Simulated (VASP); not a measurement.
# A VASP study of MgHgO2 (PBE): structure first, properties next

Aim: relax MgHgO2, then compute properties on the relaxed cell. The steps: rough relaxation of the start cell, full relaxation (PBE), single point with fields (PBE), band structure (PBE), density of states (PBE), band structure (PBE + SOC), band structure (r2SCAN) and electric field gradients (PBE). The cell is invented: it takes the structure of a Materials Project entry for BaSrO2 (space group 123 there), with some of its atoms replaced by other elements, volume scaled by an estimate. It may not be a known or stable phase.

Calculated with VASP 6.6.1; PBE; plane waves and PAW (Hg, Mg, O), in the first sound run; inputs show where later runs differ.

Report form: the programs' logs are mostly left out.

## (1) The starting structure

Before any relaxation, the start is as follows. It takes space group P4/mmm (No. 123, tetragonal). The conventional cell has a = 3.455 Å, b = 3.455 Å, c = 4.881 Å, α = 90.00°, β = 90.00°, γ = 90.00°. Nearest to Hg lie 6 O at 2.44 Å. Nearest to Mg lie 6 O at 2.44 Å. Nearest to O lie 2 Mg at 2.44 Å and 4 Hg at 2.44 Å. O has 2 Hg at 2.44 Å and 4 Mg at 2.44 Å nearest. It derives from BaSrO2. it takes the structure of a Materials Project entry for BaSrO2 (space group 123 there), with some of its atoms replaced by other elements, volume scaled by an estimate. Farther neighbours and most contacts between anions are not listed.

## (2) Rough relaxation of the start cell

The start is only an estimate, so a cheap relaxation brings it near a minimum before any careful run. PBE, the usual starting point, adds the gradient of the density.

INCAR

```
SYSTEM = MgHgO2
PREC = Normal
ENCUT = 520
EDIFF = 1E-05
NELM = 60
ISMEAR = 0
SIGMA = 0.05
LREAL = .FALSE.
ALGO = Fast
GGA = PE
NBANDS = 19
LORBIT = 11
LWAVE = .FALSE.
LCHARG = .FALSE.
KPAR = 2
IBRION = 2
NSW = 40
ISIF = 3
EDIFFG = -0.04
```

POSCAR

```
MgHgO2
1.0
    3.4549480000      0.0000000000      0.0000000000
    0.0000000000      3.4549480000      0.0000000000
    0.0000000000      0.0000000000      4.8811700000
Hg Mg O
1 1 2
Direct
    0.0000000000      0.0000000000      0.0000000000
    0.5000000000      0.5000000000      0.5000000000
    0.5000000000      0.5000000000      0.0000000000
    0.0000000000      0.0000000000      0.5000000000
```

KPOINTS

```
Automatic mesh
0
Gamma
5 5 4
0 0 0
```

Potentials, in the order of the species: Hg, Mg and O (PBE family, release 64).

Launch:

```console
mpirun -np 2 vasp_std
```

It took 8.4 s on 2 MPI ranks of AMD EPYC 9R14 (Zen 4), shared host; peak memory 0.27 GiB.

The run has no spin, yet a partly filled p shell of the light anion may carry a moment. The k-mesh is coarse for a metal. This relaxation is a rough one on cheap settings, only to bring the start near its minimum. After so large a change of volume the plane waves of the start cell no longer fit, so the final stress carries a basis-set error. The run keeps the 16 symmetry operations of its start, so it cannot find a distortion of lower symmetry.

Relaxation path:

```csv
step,energy less that of the first step (eV),largest force (eV/Å),pressure (GPa),volume (Å³)
1,0.0000,0.0000,-11.43,58.26
2,-0.2326,0.0000,4.96,49.94
3,-0.2597,0.0000,0.05,51.75
```

```csv
"conventional cell, symmetrised",before,after,change
a (Å),3.455,3.322,-3.8 %
b (Å),3.455,3.322,-3.8 %
c (Å),4.881,4.688,-4.0 %
volume (Å³/atom),14.57,12.94,-11.2 %
```

The relaxed structure:

```xyz
4
Lattice="3.3225 0.0000 0.0000 0.0000 3.3225 0.0000 0.0000 0.0000 4.6877" Properties=species:S:1:pos:R:3 pbc="T T T"
Hg    0.0000    0.0000    0.0000
Mg    1.6612    1.6612    2.3439
O     1.6612    1.6612    0.0000
O     0.0000    0.0000    2.3439
```

This step gave:

```
electrons                       : 26
bands                           : 19
irreducible k points            : 18
symmetry operations             : 16
free energy (TOTEN)             : -16.39 eV
energy at zero smearing         : -16.39 eV
Fermi energy                    : 3.396 eV
pressure                        : 0.05365 GPa
metallic                        : yes
SCF cycles over all ionic steps : 30
```

It ends with forces that vanish by symmetry and a pressure of 0.05 GPa.

## (3) Full relaxation (PBE)

Properties are meant for the cell that this level of theory prefers, so cell and atoms are relaxed first (ISIF = 3) until forces and stress are small; EDIFFG sets the threshold.

INCAR

```
SYSTEM = MgHgO2
PREC = Accurate
ENCUT = 520
EDIFF = 1E-06
NELM = 100
ISMEAR = 0
SIGMA = 0.05
LREAL = .FALSE.
ALGO = Normal
GGA = PE
NBANDS = 19
LORBIT = 11
LWAVE = .FALSE.
LCHARG = .FALSE.
KPAR = 2
IBRION = 2
NSW = 60
ISIF = 3
EDIFFG = -0.01
```

POSCAR

```
MgHgO2
1.0
    3.3224919092      0.0000000000      0.0000000000
    0.0000000000      3.3224919092      0.0000000000
    0.0000000000      0.0000000000      4.6877015719
Hg Mg O
1 1 2
Direct
    0.0000000000      0.0000000000      0.0000000000
    0.5000000000      0.5000000000      0.5000000000
    0.5000000000      0.5000000000      0.0000000000
    0.0000000000      0.0000000000      0.5000000000
```

KPOINTS

```
Automatic mesh
0
Gamma
8 8 6
0 0 0
```

Launch:

```console
mpirun -np 2 vasp_std
```

Wall time 33 s (2 MPI ranks); peak memory 0.38 GiB; 64 s of CPU time.

Step by step:

```csv
step,energy less that of the first step (eV),largest force (eV/Å),pressure (GPa),volume (Å³)
1,0.0000,0.0000,-0.01,51.75
2,-0.0001,0.0000,0.00,51.74
3,-0.0003,0.0000,0.06,51.72
```

```csv
"conventional cell, symmetrised",before,after,change
a (Å),3.322,3.329,+0.2 %
b (Å),3.322,3.329,+0.2 %
c (Å),4.688,4.668,-0.4 %
volume (Å³/atom),12.94,12.93,-0.1 %
```

Final coordinates:

```cif
data_structure
_symmetry_space_group_name_H-M 'P 1'
_symmetry_Int_Tables_number 1
_cell_length_a 3.3286
_cell_length_b 3.3286
_cell_length_c 4.6680
_cell_angle_alpha 90.000
_cell_angle_beta 90.000
_cell_angle_gamma 90.000
_cell_volume 51.72
loop_
_atom_site_label
_atom_site_type_symbol
_atom_site_fract_x
_atom_site_fract_y
_atom_site_fract_z
_atom_site_occupancy
Hg1 Hg 0.00000 0.00000 0.00000 1
Mg2 Mg 0.50000 0.50000 0.50000 1
O3 O 0.50000 0.50000 0.00000 1
O4 O 0.00000 0.00000 0.50000 1
```

Numbers from this step:

- irreducible k points: 60
- Fermi energy: 3.415 eV
- pressure: 0.05621 GPa
- SCF cycles over all ionic steps: 25

It ends with forces that vanish by symmetry and a pressure of 0.06 GPa.

## (4) Single point with fields (PBE)

The relaxed cell gets a fresh self-consistent run, on a basis set for its own volume, to fix the density and to check the remaining stress.

Changes to INCAR since step 3:

```diff
@@ -13,7 +13,5 @@
 LWAVE = .FALSE.
-LCHARG = .FALSE.
-KPAR = 2
-IBRION = 2
-NSW = 60
-ISIF = 3
-EDIFFG = -0.01
+LCHARG = .TRUE.
+ISIF = 2
+LELF = .TRUE.
+LVHAR = .TRUE.
```

POSCAR

```
MgHgO2
1.0
    3.3285917609      0.0000000000      0.0000000000
    0.0000000000      3.3285917609      0.0000000000
    0.0000000000      0.0000000000      4.6680477261
Hg Mg O
1 1 2
Direct
    0.0000000000      0.0000000000      0.0000000000
    0.5000000000      0.5000000000      0.5000000000
    0.5000000000      0.5000000000      0.0000000000
    0.0000000000      0.0000000000      0.5000000000
```

KPOINTS is that of step 3.

Launch:

```console
mpirun -np 2 vasp_std
```

It took 20 s on 2 MPI ranks; peak memory 0.31 GiB.

Numbers from this step:

* electronic steps: 14
* bands: 20
* pressure: 0.03151 GPa

Valence electrons inside each PAW sphere by angular momentum. Sphere charges, by row:

```csv
atom,s (e),p (e),d (e),tot (e)
Hg1,0.574,0.351,9.52,10.44
Mg2,0.117,0.099,0.035,0.251
O3,1.585,3.333,0,4.919
O4,1.566,3.363,0,4.929
```

Valence density in the ac plane at fractional y = 0.000, with atoms of Hg and O within 0.2 Å of it. It is the smooth field of the valence electrons, not physical close to the nuclei.

Ten even steps from '0' (0.0 e/Å³) to '9' (7.5 e/Å³), each cell a mean:
```
66431000000001346
44321000000001234
22210000000000122
11000000000000001
00000000000000000
00000000000000000
21100000000000011
54210000000000124
98520000000000258
98520000000000258
65310000000000135
22100000000000012
00000000000000000
00000000000000000
00000000000000000
22110000000000112
44321000000001234
65431000000001345
76532000000002356
```
Columns run along a (3.3 Å), rows up along c (4.7 Å). Atoms in or near the plane, at fractional coordinates: Hg at (0.00, 0.00), O at (0.00, 0.50).

ELF in the ac plane at fractional y = 0.000, with atoms of Hg and O within 0.2 Å of it. It is the smooth field of the valence electrons, not physical close to the nuclei.

Values, 19 rows by 14 columns, each cell a mean:
```
0.00 0.02 0.09 0.26 0.33 0.20 0.11 0.08 0.11 0.23 0.33 0.23 0.07 0.01
0.06 0.09 0.19 0.31 0.30 0.18 0.10 0.07 0.10 0.20 0.32 0.30 0.17 0.08
0.23 0.26 0.31 0.32 0.25 0.14 0.08 0.06 0.09 0.17 0.27 0.32 0.30 0.25
0.30 0.29 0.27 0.23 0.17 0.11 0.06 0.05 0.07 0.12 0.18 0.23 0.28 0.29
0.19 0.18 0.17 0.15 0.12 0.08 0.05 0.04 0.05 0.09 0.12 0.15 0.17 0.19
0.44 0.41 0.35 0.26 0.17 0.10 0.06 0.04 0.06 0.11 0.19 0.28 0.36 0.42
0.74 0.73 0.67 0.54 0.36 0.18 0.08 0.05 0.09 0.21 0.39 0.56 0.68 0.73
0.72 0.77 0.80 0.74 0.56 0.29 0.12 0.07 0.13 0.35 0.60 0.76 0.80 0.76
0.47 0.66 0.81 0.81 0.66 0.37 0.14 0.08 0.16 0.44 0.70 0.82 0.80 0.62
0.43 0.64 0.81 0.81 0.67 0.38 0.15 0.08 0.16 0.45 0.70 0.82 0.80 0.60
0.66 0.75 0.81 0.77 0.60 0.32 0.13 0.07 0.14 0.38 0.64 0.78 0.81 0.73
0.77 0.77 0.72 0.60 0.41 0.20 0.09 0.06 0.10 0.24 0.45 0.62 0.73 0.77
0.51 0.48 0.41 0.31 0.20 0.10 0.06 0.04 0.06 0.12 0.22 0.32 0.42 0.49
0.21 0.20 0.18 0.15 0.12 0.08 0.05 0.04 0.05 0.09 0.13 0.16 0.18 0.20
0.27 0.26 0.24 0.19 0.15 0.10 0.06 0.05 0.06 0.11 0.16 0.20 0.24 0.27
0.26 0.29 0.32 0.31 0.23 0.14 0.08 0.06 0.08 0.16 0.25 0.32 0.32 0.28
0.08 0.12 0.22 0.32 0.30 0.17 0.09 0.07 0.10 0.20 0.31 0.31 0.20 0.10
0.01 0.02 0.11 0.27 0.32 0.20 0.10 0.08 0.11 0.23 0.33 0.24 0.09 0.02
0.14 0.01 0.06 0.24 0.33 0.21 0.11 0.08 0.12 0.24 0.33 0.20 0.05 0.00
```
Columns run along a (3.3 Å), rows up along c (4.7 Å). Atoms in or near the plane, at fractional coordinates: Hg at (0.00, 0.00), O at (0.00, 0.50).

Electrostatic potential energy in the ac plane at fractional y = 0.000, with atoms of Hg and O within 0.2 Å of it. With pseudopotentials it is smooth inside the atoms' cores, unlike the true potential.

Ten even steps from '0' (-46 eV) to '9' (3 eV), each cell a mean:
```
44456789999876544
55567899999987655
66677899999987766
77788999999998877
88999999999999998
99999999999999999
67899999999999987
00489999999999840
00069999999999600
00069999999999600
00389999999999830
56899999999999986
99999999999999999
99999999999999999
77889999999999887
66678899999988766
55567899999987655
44556789999876554
44456789999876544
```
Columns run along a (3.3 Å; values clipped at the 3rd and 97th percentile), rows up along c (4.7 Å). Atoms in or near the plane, at fractional coordinates: Hg at (0.00, 0.00), O at (0.00, 0.50).

In this run the pressure is 0.03 GPa, small enough to go on.

## (5) Band structure (PBE)

Levels along the symmetry lines show where the bands peak and cross; KPOINTS_OPT computes them in the converged potential.

INCAR

```
SYSTEM = MgHgO2
PREC = Accurate
ENCUT = 520
EDIFF = 1E-06
NELM = 100
ISMEAR = 0
SIGMA = 0.05
LREAL = .FALSE.
ALGO = Normal
GGA = PE
NBANDS = 27
LORBIT = 11
LWAVE = .FALSE.
LCHARG = .FALSE.
KPAR = 2
```

POSCAR is that of step 4.

KPOINTS is that of step 4.

KPOINTS_OPT

```
Line mode
16
Line-mode
Reciprocal
  0.00000000   0.00000000   0.00000000 GAMMA
  0.00000000   0.50000000   0.00000000 X

  0.00000000   0.50000000   0.00000000 X
  0.50000000   0.50000000   0.00000000 M

  0.50000000   0.50000000   0.00000000 M
  0.00000000   0.00000000   0.00000000 GAMMA

  0.00000000   0.00000000   0.00000000 GAMMA
  0.00000000   0.00000000   0.50000000 Z

  0.00000000   0.00000000   0.50000000 Z
  0.00000000   0.50000000   0.50000000 R

  0.00000000   0.50000000   0.50000000 R
  0.50000000   0.50000000   0.50000000 A

  0.50000000   0.50000000   0.50000000 A
  0.00000000   0.00000000   0.50000000 Z

  0.00000000   0.50000000   0.00000000 X
  0.00000000   0.50000000   0.50000000 R

  0.50000000   0.50000000   0.00000000 M
  0.50000000   0.50000000   0.50000000 A
```

Launch:

```console
mpirun -np 2 vasp_std
```

The job ended after 49 s (2 MPI ranks; peak memory 0.49 GiB).

Spin-orbit coupling is off here; with elements this heavy it splits and shifts levels by tenths of an eV or more.

This step gave:

```
bands        : 27
Fermi energy : 3.416 eV
pressure     : 0.02066 GPa
```

The electronic bands at the labelled points (eV, zero at the Fermi level; # counts the bands kept):

```csv
point,#8,#9,#10,#11,#12,#13,#14,#15
Γ,-3.22,-2.27,-2.21,-2.21,-1.77,3.52,7.83,8.23
0.47 of the way,-3.68,-2.63,-2.31,-1.35,0.81,4.73,7.52,7.73
X,-3.68,-2.49,-2.44,-0.07,3.83,4.55,7.23,7.50
0.47 of the way,-3.50,-2.94,-2.72,-1.58,2.85,5.18,7.58,7.95
M,-3.30,-3.14,-3.14,-3.13,1.01,4.94,7.74,7.74
0.47 of the way,-3.82,-2.83,-2.54,-2.52,2.59,5.35,7.85,7.96
Γ,-3.22,-2.27,-2.21,-2.21,-1.77,3.52,7.83,8.23
0.47 of the way,-3.06,-3.06,-2.19,-2.19,0.21,3.70,7.96,8.16
Z,-2.88,-2.88,-2.16,-2.16,2.38,3.17,8.06,9.67
0.47 of the way,-2.61,-2.12,-1.47,-0.88,2.81,3.66,7.67,7.90
R,-2.33,-2.08,-0.07,0.10,3.70,3.84,5.30,7.42
0.47 of the way,-2.71,-2.68,-1.84,-0.55,4.61,5.29,5.48,7.14
A,-3.45,-3.21,-3.21,-2.40,3.80,6.59,7.15,7.15
0.53 of the way,-2.99,-2.71,-2.46,0.00,3.68,4.52,7.36,8.32
Z,-2.88,-2.88,-2.16,-2.16,2.38,3.17,8.06,9.67
jump to X,-3.68,-2.49,-2.44,-0.07,3.83,4.55,7.23,7.50
0.53 of the way,-2.41,-2.26,-1.05,-0.07,3.86,4.13,5.75,7.64
R,-2.33,-2.08,-0.07,0.10,3.70,3.84,5.30,7.42
jump to M,-3.30,-3.14,-3.14,-3.13,1.01,4.94,7.74,7.74
0.53 of the way,-3.31,-3.17,-3.17,-2.62,2.39,5.72,7.43,7.43
A,-3.45,-3.21,-3.21,-2.40,3.80,6.59,7.15,7.15
```

Of the projections kept (Hg, Mg, O), the largest for each band there; the rest of the weight can lie on other orbitals:

```csv
point,#8,#9,#10,#11,#12,#13,#14,#15
Γ,O 0.91,O 0.97,O 0.98,O 0.98,Hg 0.66,Mg 0.54,O 0.73,Mg 0.63
X,Hg 0.78,O 0.97,O 0.71,O 0.66,O 0.61,O 0.57,Hg 0.44,O 0.54
M,O 0.87,O 0.93,O 0.93,O 0.96,Hg 0.95,Mg 0.91,O 0.73,O 0.73
Γ,O 0.91,O 0.97,O 0.98,O 0.98,Hg 0.66,Mg 0.54,O 0.73,Mg 0.63
Z,O 0.92,O 0.92,O 0.85,O 0.85,O 0.61,O 0.66,Mg 1.00,Mg 0.59
R,O 0.90,O 0.87,O 0.66,O 0.66,Hg 0.64,Hg 0.39,O 0.60,O 0.64
```

There is no gap at this level.

## (6) Density of states (PBE)

Here the states are counted by energy and projected on the atoms. The mesh is finer than in the run before.

Changes to INCAR since step 5:

```diff
@@ -5,3 +5,3 @@
 NELM = 100
-ISMEAR = 0
+ISMEAR = -5
 SIGMA = 0.05
@@ -15 +15,2 @@
 KPAR = 2
+NEDOS = 2001
```

POSCAR is that of step 5.

KPOINTS

```
Automatic mesh
0
Gamma
12 12 9
0 0 0
```

Launch:

```console
mpirun -np 2 vasp_std
```

Run time: 60 s. Hardware: 2 MPI ranks; peak memory 0.59 GiB.

With tetrahedra the forces and stress of a metal are not exact derivatives of the energy.

Numbers from this step:

- electronic steps: 16
- irreducible k points: 140
- Fermi energy: 3.352 eV
- pressure: 0.06743 GPa
- DOS at the Fermi level: 0.8173 states/eV/cell

The density of states has structure finer than the step of the table below, so its rows give means over 0.5 eV, whole bins alone (the curve runs from -12.0 to 7.99 eV). Peaks (eV: height): total -6.92: 6.41, -6.46: 9.13, -5.74: 6.25, -4.47: 4.63, -3.44: 5.18, -2.67: 5.77, 7.77: 3.61; O p -6.92: 1.10, -4.47: 1.09, -3.44: 1.90, -2.67: 3.28, 7.77: 0.996; Hg d -6.46: 6.81, -5.74: 5.20, -4.59: 2.03, -3.44: 1.41.

States under -12.0 eV and over 8.0 eV are left out. Table of density of states by energy, zero at the Fermi level; means over each step; values in states/eV/cell:

```csv
energy (eV),total,O p,Hg d
-8.0,0,0,0
-7.5,0.702,0.125,0.326
-7.0,4.18,0.703,2.42
-6.5,6.29,0.769,4.23
-6.0,4.91,0.449,3.67
-5.5,3.34,0.196,2.77
-5.0,0.750,0.0700,0.550
-4.5,3.37,0.747,1.46
-4.0,2.15,0.720,0.562
-3.5,3.36,1.32,0.766
-3.0,3.25,1.69,0.387
-2.5,5.06,2.96,0.464
-2.0,2.53,1.48,0.328
-1.5,1.28,0.663,0.279
-1.0,1.16,0.593,0.290
-0.5,1.17,0.617,0.314
0.0,0.648,0.346,0.170
0.5,0.107,0.0369,0.00243
1.0,0.155,0.0549,0.00415
1.5,0.267,0.0853,0.00708
2.0,0.413,0.132,0.0116
2.5,0.687,0.232,0.0221
3.0,0.856,0.286,0.0223
3.5,0.882,0.277,0.0157
4.0,1.00,0.244,0.0121
4.5,0.747,0.142,0.00632
5.0,0.929,0.177,0.00802
5.5,1.72,0.377,0.0119
6.0,0.800,0.168,0.00762
6.5,0.849,0.140,0.0123
7.0,0.929,0.165,0.0160
7.5,2.02,0.499,0.0313
```

The finer mesh and the other smearing move the Fermi level by -0.06 eV from the 8×8×6 run, one measure of the sampling error in the zero of the bands above. Of the states within 0.3 eV of the Fermi level, the largest shares in the PAW spheres are O p 53 % and Hg d 26 %. The rest lies in smaller channels or between the spheres.

## (7) Band structure (PBE + SOC)

This step: PBE, spin-orbit coupling; plane waves and PAW (Hg, Mg, O); invented cell (VASP 6.6.1).

The mesh alone shows little of the dispersion and can miss band extrema, so KPOINTS_OPT adds a path through the symmetry points after the self-consistent cycle. Spin-orbit coupling needs spinors and the noncollinear program, where each band holds one electron.

INCAR

```
SYSTEM = MgHgO2
PREC = Accurate
ENCUT = 520
EDIFF = 1E-06
NELM = 100
ISMEAR = 0
SIGMA = 0.05
LREAL = .FALSE.
ALGO = Normal
GGA = PE
LNONCOLLINEAR = .TRUE.
MAGMOM = 0 0 0 0 0 0 0 0 0 0 0 0
NBANDS = 38
GGA_COMPAT = .FALSE.
LASPH = .TRUE.
LSORBIT = .TRUE.
LORBIT = 11
LWAVE = .FALSE.
LCHARG = .FALSE.
KPAR = 2
```

POSCAR is that of step 6.

KPOINTS

```
Automatic mesh
0
Gamma
7 7 5
0 0 0
```

KPOINTS_OPT is that of step 5.

Launch:

```console
mpirun -np 2 vasp_ncl
```

The job ended after 2.4 min (2 MPI ranks; peak memory 0.72 GiB; 4.7 min of CPU time).

LASPH is switched on together with spin-orbit coupling, so the change from the scalar run holds both.

This step gave:

```yaml
electronic_steps: 15
bands: 38
irreducible_k_points: 30
free_energy_toten: -16.63 eV
energy_at_zero_smearing: -16.63 eV
fermi_energy: 3.322 eV
pressure: -0.07582 GPa
```

On-site spin-orbit energy by atom:

```csv
atom,on-site spin-orbit energy (eV)
Hg1,-0.503
Mg2,0.000
O3,0.000
O4,0.000
```

The electronic bands at the labelled points (eV, zero at the Fermi level; # counts the bands kept):

```csv
point,#17,#18,#19,#20,#21,#22,#23,#24
Γ,-2.20,-2.20,-2.13,-2.13,-2.10,-2.10,-1.68,-1.68
0.47 of the way,-2.53,-2.53,-2.21,-2.21,-1.23,-1.23,0.89,0.89
X,-2.39,-2.39,-2.30,-2.30,0.06,0.06,3.92,3.92
0.47 of the way,-2.84,-2.84,-2.60,-2.60,-1.43,-1.43,2.93,2.93
M,-3.05,-3.05,-3.04,-3.04,-3.01,-3.01,1.10,1.10
0.47 of the way,-2.75,-2.75,-2.41,-2.41,-2.37,-2.37,2.68,2.68
Γ,-2.20,-2.20,-2.13,-2.13,-2.10,-2.10,-1.68,-1.68
0.47 of the way,-2.90,-2.90,-2.12,-2.12,-2.06,-2.06,0.30,0.30
Z,-2.73,-2.73,-2.09,-2.09,-1.99,-1.99,2.49,2.49
0.47 of the way,-2.03,-2.03,-1.34,-1.34,-0.74,-0.74,2.90,2.90
R,-1.97,-1.97,0.05,0.05,0.26,0.26,3.56,3.56
0.47 of the way,-2.56,-2.56,-1.69,-1.69,-0.40,-0.40,4.68,4.68
A,-3.27,-3.27,-2.94,-2.94,-2.18,-2.18,3.90,3.90
0.53 of the way,-2.55,-2.55,-2.37,-2.37,0.14,0.14,3.76,3.76
Z,-2.73,-2.73,-2.09,-2.09,-1.99,-1.99,2.49,2.49
jump to X,-2.39,-2.39,-2.30,-2.30,0.06,0.06,3.92,3.92
0.53 of the way,-2.15,-2.15,-0.91,-0.91,0.06,0.06,3.86,3.86
R,-1.97,-1.97,0.05,0.05,0.26,0.26,3.56,3.56
jump to M,-3.05,-3.05,-3.04,-3.04,-3.01,-3.01,1.10,1.10
0.53 of the way,-3.16,-3.16,-2.98,-2.98,-2.42,-2.42,2.48,2.48
A,-3.27,-3.27,-2.94,-2.94,-2.18,-2.18,3.90,3.90
```

Of the projections kept (Hg, Mg, O), the largest for each band there; the rest of the weight can lie on other orbitals:

```csv
point,#17,#18,#19,#20,#21,#22,#23,#24
Γ,O 0.97,O 0.97,O 0.98,O 0.98,O 0.98,O 0.98,Hg 0.67,Hg 0.67
X,O 0.97,O 0.97,O 0.68,O 0.68,O 0.64,O 0.64,O 0.61,O 0.61
M,O 0.95,O 0.95,O 0.92,O 0.92,O 0.93,O 0.93,Hg 0.95,Hg 0.95
Γ,O 0.97,O 0.97,O 0.98,O 0.98,O 0.98,O 0.98,Hg 0.67,Hg 0.67
Z,O 0.93,O 0.93,O 0.84,O 0.84,O 0.81,O 0.81,O 0.61,O 0.61
R,O 0.86,O 0.86,O 0.64,O 0.64,O 0.65,O 0.65,Hg 0.62,Hg 0.62
```

There is no gap at this level.

(Continued in part 2 of 2.)

[Lines on the potential files, build, host, timing and source positions are cut from VASP's logs without a mark.]

[Logs are printed without paths, hosts, clocks, repeated set-up lines and the standing remarks that a program may print on its own settings, such as how far it seeks lower states.]

[Hosts, paths, dates, database ids (printed as entryN), source tags and the programs' standing remarks are cut or masked in the printed files.]

[A measured line is paired with the nearest computed mode of its activity, which favours agreement.]

[In band tables of VASP the shares of atoms and orbitals are scaled to a sum of 1 inside the atoms' spheres.]
